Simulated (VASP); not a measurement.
# OsRu (P-6m2) in VASP: notebook

Runs on OsRu. Level: PBEsol. Tasks: single point, relaxation of shape and atoms at fixed volume.

Program: VASP 6.6.1. These are calculated values, not measurements. Logs are shortened: lines on timing, memory, paths and dates and some standing lists are left out, and cuts for length are marked.

## Step 1: The cell of the first run

It takes space group P-6m2 (No. 187, hexagonal). The conventional cell has a = 2.725 Å, b = 2.725 Å, c = 4.306 Å, α = 90.00°, β = 90.00°, γ = 120.00°. Ru (site symmetry -6m2) has 6 Os at 2.67 Å and 6 Ru at 2.73 Å within 3.5 Å. Within 3.5 Å of Os (site symmetry -6m2) lie 6 Ru at 2.67 Å and 6 Os at 2.73 Å.

## Step 2: Single point, PBEsol

Contents of INCAR:

```
SYSTEM = OsRu
PREC = Accurate
ENCUT = 520
EDIFF = 1E-6
ISMEAR = -1
SIGMA = 0.05
LREAL = .False.
LASPH = .True.
NELM = 60
ALGO = Normal
ISIF = 2
LWAVE = .False.
LCHARG = .False.
GGA = PS
NBANDS = 18
```

Contents of KPOINTS:

```
Automatic mesh
0
Gamma
  15 15 9
  0 0 0
```

Contents of POSCAR:

```
OsRu
1.0
    2.7250933462      0.0000000000      0.0000000000
   -1.3625466731      2.3600000655      0.0000000000
    0.0000000000      0.0000000000      4.3063727698
Ru Os
1 1
Direct
    0.0000000000      0.0000000000      0.0000000000
    0.3333333333      0.6666666667      0.5000000000
```

Potentials or basis: VASP PAW PBE potentials, release 64 (Ru_pv, Os).

Launch:

```console
$ cat potpaw_PBE.64/Ru_pv/POTCAR potpaw_PBE.64/Os/POTCAR > POTCAR
$ mpirun -np 1 vasp_std > vasp.out
```

OUTCAR:

```text
SYSTEM = OsRu
   PREC = Accurate
   ENCUT = 520
   EDIFF = 1E-6
   ISMEAR = -1
   LREAL = .False.
   LASPH = .True.
   NELM = 60
   ISIF = 2
   GGA = PS

 ion  position               nearest neighbor table
   1  0.000  0.000  0.000-   2 2.67   2 2.67   2 2.67   2 2.67   2 2.67   2 2.67
   2  0.333  0.667  0.500-   1 2.67   1 2.67   1 2.67   1 2.67   1 2.67   1 2.67

  LATTYP: Found a hexagonal cell.
 ALAT       =     2.7250933462
 C/A-ratio  =     1.5802661497

  Lattice vectors:

 A1 = (   2.7250933462,   0.0000000000,   0.0000000000)
 A2 = (  -1.3625466731,   2.3600000655,   0.0000000000)
 A3 = (   0.0000000000,   0.0000000000,   4.3063727698)

Analysis of symmetry for initial positions (statically):
=====================================================================
 Subroutine PRICEL returns:
 Original cell was already a primitive cell.

 Routine SETGRP: Setting up the symmetry group for a
 hexagonal supercell.

 Subroutine GETGRP returns: Found 12 space group operations
 (whereof 12 operations were pure point group operations)
 out of a pool of 24 trial point group operations.

The static configuration has the point symmetry D_3h.

Analysis of symmetry for dynamics (positions and initial velocities):
=====================================================================
 Subroutine PRICEL returns:
 Original cell was already a primitive cell.

 Routine SETGRP: Setting up the symmetry group for a
 hexagonal supercell.

 Subroutine GETGRP returns: Found 12 space group operations
 (whereof 12 operations were pure point group operations)
 out of a pool of 24 trial point group operations.

The dynamic configuration has the point symmetry D_3h.

 Subroutine INISYM returns: Found 12 space group operations
 (whereof 12 operations are pure point group operations),
 and found     1 'primitive' translations

----------------------------------------------------------------------------------------

                                     Primitive cell

  volume of cell :      27.6952

  direct lattice vectors                    reciprocal lattice vectors
     2.725093346  0.000000000  0.000000000     0.366959907  0.211864401  0.000000000
    -1.362546673  2.360000065  0.000000000     0.000000000  0.423728802  0.000000000
     0.000000000  0.000000000  4.306372770     0.000000000  0.000000000  0.232213989

  length of vectors
     2.725093346  2.725093346  4.306372770     0.423728802  0.423728802  0.232213989

  position of ions in fractional coordinates (direct lattice)
     0.000000000  0.000000000  0.000000000
     0.333333333  0.666666667  0.500000000

  ion indices of the primitive-cell ions
   primitive index   ion index
                 1           1
                 2           2

----------------------------------------------------------------------------------------

 KPOINTS: Automatic mesh

Automatic generation of k-mesh.
 Grid dimensions read from file:
 generate k-points for:   15   15    9

 Generating k-lattice:

  Cartesian coordinates                     Fractional coordinates (reciprocal lattice)
     0.024463994  0.014124293  0.000000000     0.066666667  0.000000000  0.000000000
     0.000000000  0.028248587  0.000000000     0.000000000  0.066666667  0.000000000
     0.000000000  0.000000000  0.025801554     0.000000000  0.000000000  0.111111111

  Length of vectors
     0.028248587  0.028248587  0.025801554

  Shift w.r.t. Gamma in fractional coordinates (k-lattice)
     0.000000000  0.000000000  0.000000000

 Subroutine IBZKPT returns following result:
 ===========================================

 Found    135 irreducible k-points:

 Following reciprocal coordinates:
            Coordinates               Weight
  0.000000  0.000000  0.000000      1.000000
  0.066667 -0.000000  0.000000      6.000000
  0.133333 -0.000000  0.000000      6.000000
  0.200000 -0.000000  0.000000      6.000000
  0.266667 -0.000000  0.000000      6.000000
  0.333333 -0.000000  0.000000      6.000000
[... 16 lines left out ...]
  0.333333  0.200000  0.000000     12.000000
  0.400000  0.200000  0.000000      6.000000
 [... further k-points ...]
   k-points           NKPTS =    135   k-points in BZ     NKDIM =    135   number of bands    NBANDS=     18
   number of dos      NEDOS =    301   number of ions     NIONS =      2
   total plane-waves  NPLWV =  12800
   dimension x,y,z NGX =    20 NGY =   20 NGZ =   32
   dimension x,y,z NGXF=    40 NGYF=   40 NGZF=   64
   ions per type =               1   1
   NGX,Y,Z   is equivalent  to a cutoff of  12.20, 12.20, 12.35 a.u.
   NGXF,Y,Z  is equivalent  to a cutoff of  24.40, 24.40, 24.71 a.u.
 SYSTEM =  OsRu
   PREC   = accura    normal or accurate (medium, high low for compatibility)
   ISTART =      0    job   : 0-new  1-cont  2-samecut
   ICHARG =      2    charge: 1-file 2-atom 10-const
   ISPIN  =      1    spin polarized calculation?
   LNONCOLLINEAR =      F non collinear calculations
   LSORBIT =      F    spin-orbit coupling
   LASPH  =      T    aspherical Exc in radial PAW
   ENCUT  =  520.0 eV  38.22 Ry    6.18 a.u.   5.07  5.07  8.01*2*pi/ulx,y,z
   NELM   =     60;   NELMIN=  2; NELMDL= -5     # of ELM steps
   EDIFF  = 0.1E-05   stopping-criterion for ELM
   LREAL  =      F    real-space projection
   EDIFFG = 0.1E-04   stopping-criterion for IOM
   NSW    =      0    number of steps for IOM
   IBRION =     -1    ionic relax: 0-MD 1-quasi-New 2-CG
   NFREE  =      0    steps in history (QN), initial steepest desc. (CG)
   ISIF   =      2    stress and relaxation
   ISYM   =      2    0-nonsym 1-usesym 2-fastsym
   POTIM  = 0.5000    time-step for ionic-motion
   TEBEG  =    0.0;   TEEND  =   0.0 temperature during run
   PSTRESS=    0.0 pullay stress
   NELECT =      22.0000    total number of electrons
   NUPDOWN=      -1.0000    fix difference up-down
   EMIN   =  10.00;   EMAX   =-10.00  energy-range for DOS
   EFERMI =   0.00;   METHOD = LEGACY
   ISMEAR =    -1;   SIGMA  =   0.05  broadening in eV -4-tet -1-fermi 0-gaus
   EFERMI_NEDOS =   21; number of points for ismear=-14 and -15
   IALGO  =     38    algorithm
   IMIX   =      4    mixing-type and parameters
     AMIX     =   0.40;   BMIX     =  1.00
     AMIX_MAG =   1.60;   BMIX_MAG =  1.00
  volume/ion in A,a.u.               =      13.85        93.45
  Fermi-wavevector in a.u.,A,eV,Ry     =   1.516168  2.865142 31.276611  2.298766
  Thomas-Fermi vector in A             =   2.625594
   LORBIT       =      0    0 simple, 1 ext, 2 COOP (PROOUT), +10 PAW based schemes
   GGA     = PS    functional components
   LHFCALC =     F    Hartree Fock is set to
   AEXX    =    0.0000 exact exchange contribution
   IVDW    =     0    specifies the selected vdW correction
   LEPSILON=     F    determine dielectric tensor
   LRPA    =     F    only Hartree local field effects (RPA)
 non-spin polarized calculation
  energy-cutoff  :      520.00
  volume of cell :       27.70
 maximum number of plane-waves:       762
   NGX = 11   NGY = 11   NGZ = 17

 number of electron      21.9999995 magnetization

 Free energy of the ion-electron system (eV)
  ---------------------------------------------------
  ext. energy  EPLUGINS =         0.00000000
  ---------------------------------------------------
  free energy    TOTEN  =       -22.42772654 eV

  energy without entropy =      -22.41571992  energy(sigma->0) =      -22.42172323

 E-fermi :  10.8589     XC(G=0): -14.1902

 val. band max:       10.8480977110   @ k =   0.4667   0.0667   0.3333
 cond. band min:      10.8977015356   @ k =   0.2000   0.0667   0.3333
 fundamental gap:      0.0496038247
 Fermi energy:        10.8589499208

 k-point     1 :       0.0000    0.0000    0.0000
  band No.  band energies     occupation
      1     -32.2483      2.00000
      2     -31.7932      2.00000
      3     -31.7932      2.00000
      4       1.1294      2.00000
      5       4.0934      2.00000
      6       8.0676      2.00000
[... 10 lines left out ...]
     17      21.1079      0.00000
     18      25.3765      0.00000

 k-point     2 :       0.0667   -0.0000    0.0000
  band No.  band energies     occupation
      1     -32.2447      2.00000
      2     -31.8244      2.00000
      3     -31.8005      2.00000
      4       1.3085      2.00000
      5       4.2292      2.00000
      6       7.7318      2.00000
[... 10 lines left out ...]
     17      21.1073      0.00000
     18      25.7113      0.00000

 k-point     3 :       0.1333   -0.0000    0.0000
  band No.  band energies     occupation
      1     -32.2345      2.00000
      2     -31.9119      2.00000
      3     -31.8209      2.00000
      4       1.8209      2.00000
      5       4.5888      2.00000
      6       7.2627      2.00000
[... 10 lines left out ...]
     17      21.1052      0.00000
     18      26.5093      0.00000

 k-point     4 :       0.2000   -0.0000    0.0000
  band No.  band energies     occupation
      1     -32.2194      2.00000
      2     -32.0393      2.00000
      3     -31.8508      2.00000
      4       2.5813      2.00000
      5       4.9838      2.00000
      6       6.9060      2.00000
[... 375 lines left out ...]
      4       5.1867      2.00000
      5       5.2995      2.00000
      6       5.6680      2.00000
[... 10 lines left out ...]
     17      21.0962      0.00000
     18      21.9162      0.00000

 k-point    23 :       0.3333    0.2000    0.0000
  band No.  band energies     occupation
      1     -32.3930      2.00000
      2     -32.1606      2.00000
      3     -32.0954      2.00000
      4       5.0112      2.00000
      5       5.1866      2.00000
      6       5.6461      2.00000
[... 10 lines left out ...]
     17      21.0933      0.00000
     18      22.0893      0.00000

 k-point    24 :       0.4000    0.2000    0.0000
  band No.  band energies     occupation
      1     -32.4065      2.00000
      2     -32.1576      2.00000
      3     -32.1115      2.00000
      4       4.9121      2.00000
      5       5.1386      2.00000
      6       5.6552      2.00000
[... 10 lines left out ...]
     17      21.0948      0.00000
     18      22.6844      0.00000

 [... further k-points ...]

------------------------ aborting loop because EDIFF is reached ----------------------------------------

  FORCE on cell =-STRESS in cart. coord.  units (eV):
  Direction    XX          YY          ZZ          XY          YZ          ZX
  --------------------------------------------------------------------------------------
  -------------------------------------------------------------------------------------
  Total       -1.1086328     -1.1086328     -1.0719916      0.0000000      0.0000000      0.0000000
  in kB      -64.1347318    -64.1347318    -62.0150286      0.0000000      0.0000000      0.0000000
  external PRESSURE =     -63.4281640 kB  Pullay stress =       0.0000000 kB

 VOLUME and BASIS-vectors are now :
 -----------------------------------------------------------------------------
  energy-cutoff  :      520.00
  volume of cell :       27.70
      direct lattice vectors                 reciprocal lattice vectors
     2.725093346  0.000000000  0.000000000     0.366959907  0.211864401  0.000000000
    -1.362546673  2.360000065  0.000000000     0.000000000  0.423728802  0.000000000
     0.000000000  0.000000000  4.306372770     0.000000000  0.000000000  0.232213989

 POSITION                                       TOTAL-FORCE (eV/Angst)
 -----------------------------------------------------------------------------------
      0.00000      0.00000      0.00000         0.000000      0.000000      0.000000
     -0.00000      1.57333      2.15319        -0.000000      0.000000      0.000000
 -----------------------------------------------------------------------------------
    total drift:                                0.000000     -0.000000      0.000000

  FREE ENERGIE OF THE ION-ELECTRON SYSTEM (eV)
  ---------------------------------------------------
  free  energy   TOTEN  =       -22.4277265432 eV

  energy  without entropy=      -22.4157199198  energy(sigma->0) =      -22.42172323
```

Run time: 25 s. Hardware: 1 thread of AMD EPYC 9R45 (Zen 5), shared host; peak memory 0.16 GiB.

What came out:

```yaml
Free_energy: -22.4277 eV
Pressure: -6.3 GPa
Band_gap_on_the_k_mesh: zero (bands 11 and 12 overlap by 3.06 eV)
```

Caveat: the cell stands under tension; the PAW data sets were made with another functional, which shifts forces and pressure a little; spin-orbit coupling is left out, which moves the levels of the heavy elements.

## Step 3: Relaxation of shape and atoms at fixed volume, PBEsol

This run uses another cell than the first one, of 6.23 Å³/atom.

Contents of INCAR:

```
SYSTEM = OsRu
PREC     = Accurate       ! precision mode
ENCUT    = 600            ! plane-wave cutoff, eV
EDIFF    = 1E-6           ! SCF threshold, eV
ISMEAR   = -1             ! smearing method
SIGMA    = 0.05           ! smearing width, eV
LREAL    = .FALSE.        ! projectors in reciprocal space
LASPH    = .TRUE.         ! aspherical terms in the spheres
NELM     = 100            ! most SCF steps
ALGO     = Normal         ! electronic algorithm
ISIF     = 4              ! what is computed and relaxed
LWAVE    = .FALSE.        ! write WAVECAR
LCHARG   = .FALSE.        ! write CHGCAR
GGA      = PS             ! functional
IBRION   = 2              ! ionic algorithm
NSW      = 50             ! ionic steps
EDIFFG   = -0.01          ! ionic threshold
```

Contents of KPOINTS:

```
Automatic mesh
0
G
  15 15 9
  0 0 0
```

Contents of POSCAR:

```
OsRu
1.0
    2.0897338371      0.0000000000      0.0000000000
   -1.0448669186      1.8097625901      0.0000000000
    0.0000000000      0.0000000000      3.2953758243
Ru Os
1 1
Direct
    0.0000000000      0.0000000000      0.0000000000
    0.3333333333      0.6666666667      0.5000000000
```

Potentials or basis: VASP PAW PBE potentials, release 64 (Ru_pv, Os).

Launch:

```console
$ cat potpaw_PBE.64/Ru_pv/POTCAR potpaw_PBE.64/Os/POTCAR > POTCAR
$ mpirun -np 1 vasp_std > vasp.out
```

OUTCAR:

```text
SYSTEM = OsRu
   PREC = Accurate
   ENCUT = 600
   EDIFF = 1E-6
   ISMEAR = -1
   LREAL = .FALSE.
   LASPH = .TRUE.
   NELM = 100
   ISIF = 4
   GGA = PS
   IBRION = 2
   NSW = 50
   EDIFFG = -0.01

 ion  position               nearest neighbor table
   1  0.000  0.000  0.000-   2 2.04   2 2.04   2 2.04   2 2.04   2 2.04   2 2.04   2 2.92   2 2.92
                             2 2.92   2 2.92   2 2.92   2 2.92
   2  0.333  0.667  0.500-   1 2.04   1 2.04   1 2.04   1 2.04   1 2.04   1 2.04   1 2.92   1 2.92
                             1 2.92   1 2.92   1 2.92   1 2.92

  LATTYP: Found a hexagonal cell.
 ALAT       =     2.0897338371
 C/A-ratio  =     1.5769356680

  Lattice vectors:

 A1 = (   2.0897338371,   0.0000000000,   0.0000000000)
 A2 = (  -1.0448669186,   1.8097625901,   0.0000000000)
 A3 = (   0.0000000000,   0.0000000000,   3.2953758243)

Analysis of symmetry for initial positions (statically):
=====================================================================
 Subroutine PRICEL returns:
 Original cell was already a primitive cell.

 Routine SETGRP: Setting up the symmetry group for a
 hexagonal supercell.

 Subroutine GETGRP returns: Found 12 space group operations
 (whereof 12 operations were pure point group operations)
 out of a pool of 24 trial point group operations.

The static configuration has the point symmetry D_3h.

Analysis of symmetry for dynamics (positions and initial velocities):
=====================================================================
 Subroutine PRICEL returns:
[... 379 lines left out ...]
  ---------------------------------------------------
  free energy    TOTEN  =        18.95333988 eV

  energy without entropy =       18.95892027  energy(sigma->0) =       18.95613007

 E-fermi :  30.2865     XC(G=0): -19.3638

 val. band max:       30.2225774826   @ k =   0.2000   0.0000   0.4444
 cond. band min:      30.3037509594   @ k =   0.1333   0.1333   0.3333
 fundamental gap:      0.0811734768
 Fermi energy:        30.2864881060

 k-point     1 :       0.0000    0.0000    0.0000
  band No.  band energies     occupation
      1     -16.8422      2.00000
      2     -13.1606      2.00000
      3     -13.1606      2.00000
      4      12.5182      2.00000
      5      17.2421      2.00000
      6      20.8047      2.00000
      7      20.9007      2.00000
      8      20.9007      2.00000
      9      23.2935      2.00000
     10      23.2935      2.00000
     11      25.6436      2.00000
     12      25.6436      2.00000
     13      33.2732      0.00000
     14      33.2732      0.00000
[... 401 lines left out ...]
      2     -17.1476      2.00000
      3     -16.9784      2.00000
      4      11.9936      2.00000
      5      15.1515      2.00000
      6      19.3290      2.00000
      7      20.5559      2.00000
      8      23.5848      2.00000
      9      24.9210      2.00000
     10      26.2138      2.00000
     11      33.1393      0.00000
     12      34.6384      0.00000
     13      34.7165      0.00000
     14      39.8888      0.00000
     15      44.6234      0.00000

 [... further k-points ...]

------------------------ aborting loop because EDIFF is reached ----------------------------------------

  FORCE on cell =-STRESS in cart. coord.  units (eV):
  Direction    XX          YY          ZZ          XY          YZ          ZX
  --------------------------------------------------------------------------------------
  -------------------------------------------------------------------------------------
  Total      138.7231048    138.7231048    138.7261784     -0.0000000     -0.0000000      0.0000000
  in kB    17833.7161546  17833.7161560  17834.1112799     -0.0000015     -0.0000000      0.0000000
  external PRESSURE =   17833.8478635 kB  Pullay stress =       0.0000000 kB
[... 17 lines left out ...]
  FREE ENERGIE OF THE ION-ELECTRON SYSTEM (eV)
  ---------------------------------------------------
  free  energy   TOTEN  =        18.9533398752 eV

  energy  without entropy=       18.9589202705  energy(sigma->0) =       18.95613007

 reached required accuracy - stopping structural energy minimisation
```

Wall time 69 s (1 thread of AMD EPYC 9R45 (Zen 5), shared host); peak memory 0.13 GiB.

The run converged, but its numbers aren't listed here, since they failed a check.

Caveat: the PAW data sets were made with another functional, which shifts forces and pressure a little; spin-orbit coupling is left out, which moves the levels of the heavy elements.

(Part 1 of 2 ends here.)

The gap in the log of VASP goes by the Fermi energy; the results here count the filled bands.